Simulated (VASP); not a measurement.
# PbF2 in VASP: single point with PBE

Aim: the single point of PbF2 with PBE.

Program: VASP 6.6.1. These are calculated values, not measurements. Logs are shortened: lines on timing, memory, paths and dates and some standing lists are left out, and cuts for length are marked.

### 1 The cell of the first run

The cell holds a slab with vacuum, 9 atoms: a = 4.191 Å, b = 4.191 Å, c = 21.555 Å, α = 90.00°, β = 90.00°, γ = 60.00°.

### 2 Single point, PBE

The input, INCAR:

```
ALGO = Normal
EDIFF = 1E-7
ENCUT = 520
GGA = PE
ISIF = 2
ISMEAR = -1
LASPH = True
LCHARG = True
LELF = True
LREAL = False
LVHAR = True
LWAVE = False
NBANDS = 52
NELM = 60
PREC = Accurate
SIGMA = 0.02
```

The input, KPOINTS:

```
k-points
0
Gamma
  6 6 1
```

The input, POSCAR:

```
PbF2
1.0
    4.1912481663      0.0000000000      0.0000000000
    2.0956240831      3.6297273856      0.0000000000
    0.0000000000      0.0000000000     21.5553494939
F Pb
6 3
Direct
    0.6666666667      0.6666666667      0.6956875030
    0.3333333333      0.3333333333      0.6180497876
    1.0000000000      0.0000000000      0.5396901450
    0.6666666667      0.6666666667      0.4603098550
    0.3333333333      0.3333333333      0.3819502124
    1.0000000000      0.0000000000      0.3043124970
    1.0000000000      0.0000000000      0.6597722725
    0.3333333333      0.3333333333      0.5000000000
    0.6666666667      0.6666666667      0.3402277275
```

Potentials or basis: VASP PAW PBE potentials, release 64 (F, Pb_d).

Command:

```
$ cat potpaw_PBE.64/F/POTCAR potpaw_PBE.64/Pb_d/POTCAR > POTCAR
$ mpirun -np 1 vasp_std > vasp.out
```

OUTCAR:

```text
EDIFF = 1E-7
   ENCUT = 520
   GGA = PE
   ISIF = 2
   ISMEAR = -1
   LASPH = True
   LREAL = False
   NELM = 60
   PREC = Accurate

 ion  position               nearest neighbor table
   1  0.667  0.667  0.696-   7 2.54   7 2.54   7 2.54
   2  0.333  0.333  0.618-   8 2.54   7 2.58   7 2.58   7 2.58
   3  0.000  0.000  0.540-   8 2.57   8 2.57   8 2.57   7 2.59
   4  0.667  0.667  0.460-   8 2.57   8 2.57   8 2.57   9 2.59
   5  0.333  0.333  0.382-   8 2.54   9 2.58   9 2.58   9 2.58
   6  0.000  0.000  0.304-   9 2.54   9 2.54   9 2.54
   7  0.000  0.000  0.660-   1 2.54   1 2.54   1 2.54   2 2.58   2 2.58   2 2.58   3 2.59
   8  0.333  0.333  0.500-   2 2.54   5 2.54   3 2.57   4 2.57   4 2.57   3 2.57   3 2.57   4 2.57

   9  0.667  0.667  0.340-   6 2.54   6 2.54   6 2.54   5 2.58   5 2.58   5 2.58   4 2.59

  LATTYP: Found a hexagonal cell.
 ALAT       =     4.1912481663
 C/A-ratio  =     5.1429427795

  Lattice vectors:

 A1 = (  -2.0956240831,  -3.6297273856,   0.0000000000)
 A2 = (   4.1912481663,   0.0000000000,   0.0000000000)
 A3 = (   0.0000000000,   0.0000000000,  21.5553494939)

Analysis of symmetry for initial positions (statically):
=====================================================================
 Subroutine PRICEL returns:
 Original cell was already a primitive cell.

 Routine SETGRP: Setting up the symmetry group for a
 hexagonal supercell.

 Subroutine GETGRP returns: Found 12 space group operations
 (whereof  6 operations were pure point group operations)
 out of a pool of 24 trial point group operations.

The static configuration has the point symmetry C_3v.
 The point group associated with its full space group is D_3d.

Analysis of symmetry for dynamics (positions and initial velocities):
=====================================================================
 Subroutine PRICEL returns:
 Original cell was already a primitive cell.

 Routine SETGRP: Setting up the symmetry group for a
 hexagonal supercell.

 Subroutine GETGRP returns: Found 12 space group operations
 (whereof  6 operations were pure point group operations)
 out of a pool of 24 trial point group operations.

The dynamic configuration has the point symmetry C_3v.
 The point group associated with its full space group is D_3d.

 Subroutine INISYM returns: Found 12 space group operations
 (whereof  6 operations are pure point group operations),
 and found     1 'primitive' translations

[... 93 lines left out ...]
   NSW    =      0    number of steps for IOM
   IBRION =     -1    ionic relax: 0-MD 1-quasi-New 2-CG
   NFREE  =      0    steps in history (QN), initial steepest desc. (CG)
   ISIF   =      2    stress and relaxation
   ISYM   =      2    0-nonsym 1-usesym 2-fastsym
   POTIM  = 0.5000    time-step for ionic-motion
   TEBEG  =    0.0;   TEEND  =   0.0 temperature during run
   PSTRESS=    0.0 pullay stress
   NELECT =      84.0000    total number of electrons
   NUPDOWN=      -1.0000    fix difference up-down
   EMIN   =  10.00;   EMAX   =-10.00  energy-range for DOS
   EFERMI =   0.00;   METHOD = LEGACY
   ISMEAR =    -1;   SIGMA  =   0.02  broadening in eV -4-tet -1-fermi 0-gaus
   EFERMI_NEDOS =   21; number of points for ismear=-14 and -15
   IALGO  =     38    algorithm
   IMIX   =      4    mixing-type and parameters
     AMIX     =   0.40;   BMIX     =  1.00
     AMIX_MAG =   1.60;   BMIX_MAG =  1.00
  volume/ion in A,a.u.               =      36.44       245.88
  Fermi-wavevector in a.u.,A,eV,Ry     =   1.039706  1.964759 14.707735  1.080988
  Thomas-Fermi vector in A             =   2.174248
   LORBIT       =      0    0 simple, 1 ext, 2 COOP (PROOUT), +10 PAW based schemes
   GGA     = PE    functional components
   LHFCALC =     F    Hartree Fock is set to
   AEXX    =    0.0000 exact exchange contribution
   IVDW    =     0    specifies the selected vdW correction
   LEPSILON=     F    determine dielectric tensor
   LRPA    =     F    only Hartree local field effects (RPA)
 non-spin polarized calculation
  energy-cutoff  :      520.00
  volume of cell :      327.92
 maximum number of plane-waves:      8898
   NGX = 15   NGY = 15   NGZ = 81

 number of electron      84.0000014 magnetization

 Free energy of the ion-electron system (eV)
  ---------------------------------------------------
  ext. energy  EPLUGINS =         0.00000000
  ---------------------------------------------------
  free energy    TOTEN  =       -42.64609425 eV

  energy without entropy =      -42.64609425  energy(sigma->0) =      -42.64609425

 E-fermi :  -2.2107     XC(G=0):  -4.9796

 val. band max:       -2.6550431164   @ k =  -0.3333   0.3333   0.0000
 cond. band min:       1.7128860654   @ k =   0.0000   0.0000   0.0000
 fundamental gap:      4.3679291818
 Fermi energy:        -2.2106965982

 k-point     1 :       0.0000    0.0000    0.0000
  band No.  band energies     occupation
      1     -23.8065      2.00000
      2     -23.5887      2.00000
      3     -23.4401      2.00000
      4     -23.3133      2.00000
      5     -22.8160      2.00000
      6     -22.8131      2.00000
[... 374 lines left out ...]
     51       5.1313      0.00000
     52       6.9664      0.00000

------------------------ aborting loop because EDIFF is reached ----------------------------------------

  FORCE on cell =-STRESS in cart. coord.  units (eV):
  Direction    XX          YY          ZZ          XY          YZ          ZX
  --------------------------------------------------------------------------------------
  -------------------------------------------------------------------------------------
  Total        0.0568994      0.0568994      0.0980427     -0.0000000     -0.0000000     -0.0000000
  in kB        0.2780005      0.2780005      0.4790196     -0.0000000     -0.0000000     -0.0000000
  external PRESSURE =       0.3450068 kB  Pullay stress =       0.0000000 kB

 VOLUME and BASIS-vectors are now :
 -----------------------------------------------------------------------------
  energy-cutoff  :      520.00
  volume of cell :      327.92
      direct lattice vectors                 reciprocal lattice vectors
     4.191248166  0.000000000  0.000000000     0.238592410 -0.137751392  0.000000000
     2.095624083  3.629727386  0.000000000     0.000000000  0.275502784  0.000000000
     0.000000000  0.000000000 21.555349494     0.000000000  0.000000000  0.046392196

 POSITION                                       TOTAL-FORCE (eV/Angst)
 -----------------------------------------------------------------------------------
      4.19125      2.41982     14.99579         0.000000     -0.000000     -0.006421
      2.09562      1.20991     13.32228         0.000000      0.000000     -0.015028
      0.00000      0.00000     11.63321        -0.000000     -0.000000      0.287812
      4.19125      2.41982      9.92214         0.000000      0.000000     -0.287812
      2.09562      1.20991      8.23307         0.000000     -0.000000      0.015028
      0.00000      0.00000      6.55956        -0.000000      0.000000      0.006421
      0.00000      0.00000     14.22162        -0.000000     -0.000000      0.002835
      2.09562      1.20991     10.77767        -0.000000     -0.000000     -0.000000
      4.19125      2.41982      7.33373         0.000000      0.000000     -0.002835
 -----------------------------------------------------------------------------------
    total drift:                                0.000000      0.000000      0.000238

  FREE ENERGIE OF THE ION-ELECTRON SYSTEM (eV)
  ---------------------------------------------------
  free  energy   TOTEN  =       -42.6460942546 eV

  energy  without entropy=      -42.6460942545  energy(sigma->0) =      -42.64609425
```

stdout:

```text
POSCAR found type information on POSCAR F Pb
 POSCAR found :  2 types and       9 ions
 scaLAPACK will be used
 LDA part: xc-table for (Slater+PW92), standard interpolation
 POSCAR, INCAR and KPOINTS ok, starting setup
 FFT: planning ... GRIDC
 FFT: planning ... GRID_SOFT
 FFT: planning ... GRID
 WAVECAR not read
 entering main loop
```

It took 3 min on 1 thread of AMD EPYC 9R45 (Zen 5), shared host; peak memory 0.42 GiB.

Results:

```yaml
Free_energy: -42.6461 eV
Largest_force: 0.288 eV/Å
Band_gap_on_the_k_mesh: 4.37 eV (least direct gap 4.45 eV)
```

Forces in eV/Å, atoms in the order of the input:
```
F    0.000  0.000 -0.006
F    0.000  0.000 -0.015
F    0.000  0.000  0.288
F    0.000  0.000 -0.288
F    0.000  0.000  0.015
F    0.000  0.000  0.006
Pb   0.000  0.000  0.003
Pb   0.000  0.000  0.000
Pb   0.000  0.000 -0.003
```

Caveat: there is no dipole correction, which matters where the two faces differ; spin-orbit coupling is left out, which moves the levels of the heavy elements.
